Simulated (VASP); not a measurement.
# InBi (F-43m) in VASP: notebook

InBi is run at these levels: PBEsol; tasks: single point.

All numbers are computed with VASP 6.6.1; they aren't measurements. Logs are shortened: lines on timing, memory, paths and dates and some standing lists are left out, and cuts for length are marked.

## 1. The cell of the first run

Symmetry: F-43m, No. 216, cubic system. The conventional cell has a = 5.708 Å, b = 5.708 Å, c = 5.708 Å, α = 90.00°, β = 90.00°, γ = 90.00°. In (site symmetry -43m) has 4 Bi at 2.47 Å within 3.3 Å. Bi (site symmetry -43m) has 4 In at 2.47 Å within 3.3 Å.

## 2. Single point, PBEsol

INCAR

```
SYSTEM = InBi
PREC = Accurate
ENCUT = 520
EDIFF = 1E-6
ISMEAR = -1
SIGMA = 0.05
LREAL = .False.
LASPH = .True.
NELM = 60
ALGO = Normal
ISIF = 2
LWAVE = .False.
LCHARG = .False.
GGA = PS
NBANDS = 21
```

KPOINTS

```
Automatic mesh
0
Gamma
  9 9 9
  0 0 0
```

POSCAR

```
InBi
1.0
    0.0000000000      2.8537867350      2.8537867350
    2.8537867350      0.0000000000      2.8537867350
    2.8537867350      2.8537867350      0.0000000000
In Bi
1 1
Direct
    0.0000000000      0.0000000000      0.0000000000
    0.7500000000      0.7500000000      0.7500000000
```

Potentials or basis: VASP PAW PBE potentials, release 64 (In_d, Bi_d).

Run with:

```console
> cat potpaw_PBE.64/In_d/POTCAR potpaw_PBE.64/Bi_d/POTCAR > POTCAR
> mpirun -np 1 vasp_std > vasp.out
```

OUTCAR:

```text
SYSTEM = InBi
   PREC = Accurate
   ENCUT = 520
   EDIFF = 1E-6
   ISMEAR = -1
   LREAL = .False.
   LASPH = .True.
   NELM = 60
   ISIF = 2
   GGA = PS

 ion  position               nearest neighbor table
   1  0.000  0.000  0.000-   2 2.47   2 2.47   2 2.47   2 2.47
   2  0.750  0.750  0.750-   1 2.47   1 2.47   1 2.47   1 2.47

  LATTYP: Found a face centered cubic cell.
 ALAT       =     5.7075734700

  Lattice vectors:

 A1 = (   0.0000000000,   2.8537867350,   2.8537867350)
 A2 = (   2.8537867350,   0.0000000000,   2.8537867350)
 A3 = (   2.8537867350,   2.8537867350,   0.0000000000)

Analysis of symmetry for initial positions (statically):
=====================================================================
 Subroutine PRICEL returns:
 Original cell was already a primitive cell.

 Routine SETGRP: Setting up the symmetry group for a
 face centered cubic supercell.

 Subroutine GETGRP returns: Found 24 space group operations
 (whereof 24 operations were pure point group operations)
 out of a pool of 48 trial point group operations.

The static configuration has the point symmetry T_d .

Analysis of symmetry for dynamics (positions and initial velocities):
=====================================================================
 Subroutine PRICEL returns:
 Original cell was already a primitive cell.

 Routine SETGRP: Setting up the symmetry group for a
 face centered cubic supercell.

 Subroutine GETGRP returns: Found 24 space group operations
 (whereof 24 operations were pure point group operations)
 out of a pool of 48 trial point group operations.

The dynamic configuration has the point symmetry T_d .

 Subroutine INISYM returns: Found 24 space group operations
 (whereof 24 operations are pure point group operations),
 and found     1 'primitive' translations

----------------------------------------------------------------------------------------

                                     Primitive cell

  volume of cell :      46.4830

  direct lattice vectors                    reciprocal lattice vectors
     0.000000000  2.853786735  2.853786735    -0.175205804  0.175205804  0.175205804
     2.853786735  0.000000000  2.853786735     0.175205804 -0.175205804  0.175205804
     2.853786735  2.853786735  0.000000000     0.175205804  0.175205804 -0.175205804

  length of vectors
[... 70 lines left out ...]
   NGX,Y,Z   is equivalent  to a cutoff of  12.36, 12.36, 12.36 a.u.
   NGXF,Y,Z  is equivalent  to a cutoff of  24.72, 24.72, 24.72 a.u.
 SYSTEM =  InBi
   PREC   = accura    normal or accurate (medium, high low for compatibility)
   ISTART =      0    job   : 0-new  1-cont  2-samecut
   ICHARG =      2    charge: 1-file 2-atom 10-const
   ISPIN  =      1    spin polarized calculation?
   LNONCOLLINEAR =      F non collinear calculations
   LSORBIT =      F    spin-orbit coupling
   LASPH  =      T    aspherical Exc in radial PAW
   ENCUT  =  520.0 eV  38.22 Ry    6.18 a.u.   7.50  7.50  7.50*2*pi/ulx,y,z
   NELM   =     60;   NELMIN=  2; NELMDL= -5     # of ELM steps
   EDIFF  = 0.1E-05   stopping-criterion for ELM
   LREAL  =      F    real-space projection
   EDIFFG = 0.1E-04   stopping-criterion for IOM
   NSW    =      0    number of steps for IOM
   IBRION =     -1    ionic relax: 0-MD 1-quasi-New 2-CG
   NFREE  =      0    steps in history (QN), initial steepest desc. (CG)
   ISIF   =      2    stress and relaxation
   ISYM   =      2    0-nonsym 1-usesym 2-fastsym
   POTIM  = 0.5000    time-step for ionic-motion
   TEBEG  =    0.0;   TEEND  =   0.0 temperature during run
   PSTRESS=    0.0 pullay stress
   NELECT =      28.0000    total number of electrons
   NUPDOWN=      -1.0000    fix difference up-down
   EMIN   =  10.00;   EMAX   =-10.00  energy-range for DOS
   EFERMI =   0.00;   METHOD = LEGACY
   ISMEAR =    -1;   SIGMA  =   0.05  broadening in eV -4-tet -1-fermi 0-gaus
   EFERMI_NEDOS =   21; number of points for ismear=-14 and -15
   IALGO  =     38    algorithm
   IMIX   =      4    mixing-type and parameters
     AMIX     =   0.40;   BMIX     =  1.00
     AMIX_MAG =   1.60;   BMIX_MAG =  1.00
  volume/ion in A,a.u.               =      23.24       156.84
  Fermi-wavevector in a.u.,A,eV,Ry     =   1.382598  2.612732 26.008596  1.911578
  Thomas-Fermi vector in A             =   2.507275
   LORBIT       =      0    0 simple, 1 ext, 2 COOP (PROOUT), +10 PAW based schemes
   GGA     = PS    functional components
   LHFCALC =     F    Hartree Fock is set to
   AEXX    =    0.0000 exact exchange contribution
   IVDW    =     0    specifies the selected vdW correction
   LEPSILON=     F    determine dielectric tensor
   LRPA    =     F    only Hartree local field effects (RPA)
 non-spin polarized calculation
  energy-cutoff  :      520.00
  volume of cell :       46.48
 maximum number of plane-waves:      1272
 NGX is ok and might be reduce to    30
   NGX = 15   NGY = 15   NGZ = 15

 number of electron      27.9999985 magnetization

 Free energy of the ion-electron system (eV)
  ---------------------------------------------------
  ext. energy  EPLUGINS =         0.00000000
  ---------------------------------------------------
  free energy    TOTEN  =        -3.91724692 eV

  energy without entropy =       -3.91634810  energy(sigma->0) =       -3.91679751

 E-fermi :  11.0548     XC(G=0): -11.0893

 val. band max:       11.0499755500   @ k =   0.4444   0.4444   0.0000
 cond. band min:      11.2276648331   @ k =   0.0000   0.0000   0.0000
 fundamental gap:      0.1776892831
 Fermi energy:        11.0548125915

 k-point     1 :       0.0000    0.0000    0.0000
  band No.  band energies     occupation
      1     -13.0164      2.00000
      2     -13.0164      2.00000
      3     -13.0164      2.00000
      4     -12.8787      2.00000
      5     -12.8787      2.00000
      6      -5.4338      2.00000
[... 565 lines left out ...]
     20      22.7917      0.00000
     21      23.7693      0.00000

 [... further k-points ...]
[... 5 lines left out ...]
  --------------------------------------------------------------------------------------
  -------------------------------------------------------------------------------------
  Total       16.4775750     16.4775750     16.4775750      0.0000000      0.0000000     -0.0000000
  in kB      567.9490003    567.9490003    567.9490003      0.0000000      0.0000000     -0.0000000
  external PRESSURE =     567.9490003 kB  Pullay stress =       0.0000000 kB

 VOLUME and BASIS-vectors are now :
 -----------------------------------------------------------------------------
  energy-cutoff  :      520.00
  volume of cell :       46.48
      direct lattice vectors                 reciprocal lattice vectors
     0.000000000  2.853786735  2.853786735    -0.175205804  0.175205804  0.175205804
     2.853786735  0.000000000  2.853786735     0.175205804 -0.175205804  0.175205804
     2.853786735  2.853786735  0.000000000     0.175205804  0.175205804 -0.175205804

 POSITION                                       TOTAL-FORCE (eV/Angst)
 -----------------------------------------------------------------------------------
      0.00000      0.00000      0.00000         0.000000      0.000000      0.000000
      4.28068      4.28068      4.28068        -0.000000     -0.000000     -0.000000
 -----------------------------------------------------------------------------------
    total drift:                                0.000000      0.000000      0.000000

  FREE ENERGIE OF THE ION-ELECTRON SYSTEM (eV)
  ---------------------------------------------------
  free  energy   TOTEN  =        -3.9172469226 eV

  energy  without entropy=       -3.9163480964  energy(sigma->0) =       -3.91679751
```

stdout:

```text
POSCAR found type information on POSCAR InBi
 POSCAR found :  2 types and       2 ions
 scaLAPACK will be used
 -----------------------------------------------------------------------------
|                                                                             |
|                                                                             |
|     You enforced a specific xc type in the INCAR file but a different       |
|     I HOPE YOU KNOW WHAT YOU ARE DOING!                                     |
|                                                                             |
 -----------------------------------------------------------------------------

 LDA part: xc-table for (Slater+PW92), standard interpolation
 POSCAR, INCAR and KPOINTS ok, starting setup
 FFT: planning ... GRIDC
 FFT: planning ... GRID_SOFT
 FFT: planning ... GRID
 WAVECAR not read
 entering main loop
```

It took 15 s on 1 thread of AMD EPYC 9R45 (Zen 5), shared host; peak memory 0.16 GiB.

What came out:

```
Free energy            : -3.9172 eV
Pressure               : 56.8 GPa
Band gap on the k mesh : zero (bands 14 and 15 overlap by 0.18 eV)
```

Caveat: the cell stands under pressure; the PAW data sets were made with another functional, which shifts forces and pressure a little; spin-orbit coupling is left out, which moves the levels of the heavy elements.

## 3. Single point, PBEsol

This run uses another cell than the first one, of 30.99 Å³/atom.

INCAR

```
ALGO     = Normal         # electronic algorithm
EDIFF    = 1E-7           # SCF threshold, eV
ENCUT    = 520            # plane-wave cutoff, eV
GGA      = PS             # functional
ISIF     = 2              # what is computed and relaxed
ISMEAR   = -1             # smearing method
LASPH    = T              # aspherical terms in the spheres
LCHARG   = T              # write CHGCAR
LELF     = T              # ELF
LREAL    = F              # projectors in reciprocal space
LVHAR    = T            
LWAVE    = F              # write WAVECAR
NBANDS   = 21             # bands
NELM     = 100            # most SCF steps
PREC     = Accurate       # precision mode
SIGMA    = 0.05           # smearing width, eV
```

KPOINTS

```
k-points
0
Gamma
  9 9 9
```

POSCAR

```
InBi
1.0
    0.0000000000      3.1409987276      3.1409987276
    3.1409987276      0.0000000000      3.1409987276
    3.1409987276      3.1409987276      0.0000000000
In Bi
1 1
Direct
    0.0000000000      0.0000000000      0.0000000000
    0.7500000000      0.7500000000      0.7500000000
```

Potentials or basis: VASP PAW PBE potentials, release 64 (In_d, Bi_d).

Run with:

```console
> cat potpaw_PBE.64/In_d/POTCAR potpaw_PBE.64/Bi_d/POTCAR > POTCAR
> mpirun -np 1 vasp_std > vasp.out
```

It took 27 s on 1 thread of AMD EPYC 9R45 (Zen 5), shared host; peak memory 0.19 GiB.

It converged, with:

* Free energy: -6.7598 eV
* Pressure: 11.7 GPa
* Band gap on the k mesh: zero (filled and empty bands touch)

Levels at points of the mesh, in eV from the Fermi level:
```
           k point  band 12  band 13  band 14  band 15  band 16  band 17
(0.00, 0.00, 0.00)    -0.93     0.04     0.04     0.04     2.87     2.87
```

Caveat: the cell stands under pressure; the PAW data sets were made with another functional, which shifts forces and pressure a little; spin-orbit coupling is left out, which moves the levels of the heavy elements.

## 4. Single point, PBEsol

This run uses another cell than the first one, of 34.86 Å³/atom.

INCAR

```
PREC = Accurate ; ENCUT = 520
EDIFF = 1E-6 ; ISMEAR = -1
SIGMA = 0.05 ; LREAL = F
LASPH = T ; NELM = 80
ALGO = Normal ; ISIF = 2
LWAVE = F ; LCHARG = F
GGA = PS ; NBANDS = 21
```

KPOINTS

```
Automatic mesh
0
Gamma
  9 9 9
```

POSCAR

```
InBi
1.0
    0.0000000000      3.2667703207      3.2667703207
    3.2667703207      0.0000000000      3.2667703207
    3.2667703207      3.2667703207      0.0000000000
In Bi
1 1
Direct
    0.0000000000      0.0000000000      0.0000000000
    0.7500000000      0.7500000000      0.7500000000
```

Run with:

```console
> cat potpaw_PBE.64/In_d/POTCAR potpaw_PBE.64/Bi_d/POTCAR > POTCAR
> mpirun -np 1 vasp_std > vasp.out
```

Run time: 24 s. Hardware: 1 thread of AMD EPYC 9R45 (Zen 5), shared host; peak memory 0.2 GiB.

It converged, with:

| Item | Value |
| --- | --- |
| Free energy | -7.1161 eV |
| Pressure | 3.7 GPa |
| Band gap on the k mesh | zero (bands 14 and 15 overlap by 0.11 eV) |

Levels at points of the mesh, in eV from the Fermi level:
| k point | band 10 | band 11 | band 12 | band 13 | band 14 | band 15 | band 16 | band 17 | band 18 | band 19 |
| --- | --- | --- | --- | --- | --- | --- | --- | --- | --- | --- |
| (0.00, 0.00, 0.00) | -14.63 | -12.08 | -1.43 | 0.10 | 0.10 | 0.10 | 2.94 | 2.94 | 2.94 | 5.01 |

Caveat: the cell stands under pressure; the PAW data sets were made with another functional, which shifts forces and pressure a little; spin-orbit coupling is left out, which moves the levels of the heavy elements.

## 5. Single point, PBEsol

This run uses another cell than the first one, of 38.74 Å³/atom.

INCAR

```
ALGO     = Normal         # electronic algorithm
EDIFF    = 1E-6           # SCF threshold, eV
ENCUT    = 520            # plane-wave cutoff, eV
GGA      = PS             # functional
ISIF     = 2              # what is computed and relaxed
ISMEAR   = -1             # smearing method
LASPH    = True           # aspherical terms in the spheres
LCHARG   = True           # write CHGCAR
LELF     = True           # ELF
LREAL    = False          # projectors in reciprocal space
LVHAR    = True         
LWAVE    = False          # write WAVECAR
NBANDS   = 21             # bands
NELM     = 60             # most SCF steps
PREC     = Accurate       # precision mode
SIGMA    = 0.05           # smearing width, eV
```

KPOINTS

```
k-points
0
Gamma
  9 9 9
```

POSCAR

```
InBi
1.0
    0.0000000000      3.3835383100      3.3835383100
    3.3835383100      0.0000000000      3.3835383100
    3.3835383100      3.3835383100      0.0000000000
In Bi
1 1
Direct
    0.0000000000      0.0000000000      0.0000000000
    0.7500000000      0.7500000000      0.7500000000
```

Run with:

```console
> cat potpaw_PBE.64/In_d/POTCAR potpaw_PBE.64/Bi_d/POTCAR > POTCAR
> mpirun -np 1 vasp_std > vasp.out
```

Wall time 24 s (1 thread of AMD EPYC 9R45 (Zen 5), shared host); peak memory 0.2 GiB.

It converged, with:

```
Free energy            : -7.1801 eV
Pressure               : -0.7 GPa
Band gap on the k mesh : zero (bands 14 and 15 overlap by 0.21 eV)
```

Levels at points of the mesh, in eV from the Fermi level:
| k point | band 11 | band 12 | band 13 | band 14 | band 15 | band 16 | band 17 | band 18 |
| --- | --- | --- | --- | --- | --- | --- | --- | --- |
| (0.00, 0.00, 0.00) | -11.46 | -1.85 | 0.11 | 0.11 | 0.11 | 2.94 | 2.94 | 2.94 |

Caveat: the PAW data sets were made with another functional, which shifts forces and pressure a little; spin-orbit coupling is left out, which moves the levels of the heavy elements.

## 6. The runs side by side

```tsv
cell	gap on the mesh (eV)	pressure (GPa)
a = 4.036 Å, angles 60.0°, 2 atoms	none	56.8
a = 4.442 Å, angles 60.0°, 2 atoms	none	11.7
a = 4.620 Å, angles 60.0°, 2 atoms	none	3.7
a = 4.785 Å, angles 60.0°, 2 atoms	none	-0.7
```

Alike in all rows: task single point; level PBEsol; potentials or basis VASP PAW PBE potentials, release 64 (In_d, Bi_d); no spin polarisation; k mesh 9 × 9 × 9; cutoff (eV) 520; smearing fermi-dirac 0.05 eV.

Caveats: the PAW data sets were made with another functional, which shifts forces and pressure a little; spin-orbit coupling is left out, which moves the levels of the heavy elements; the cell stands under pressure (at least some runs).

Absolute energies hang on the potentials; compare differences alone.

The gap in the log of VASP goes by the Fermi energy; the results here count the filled bands.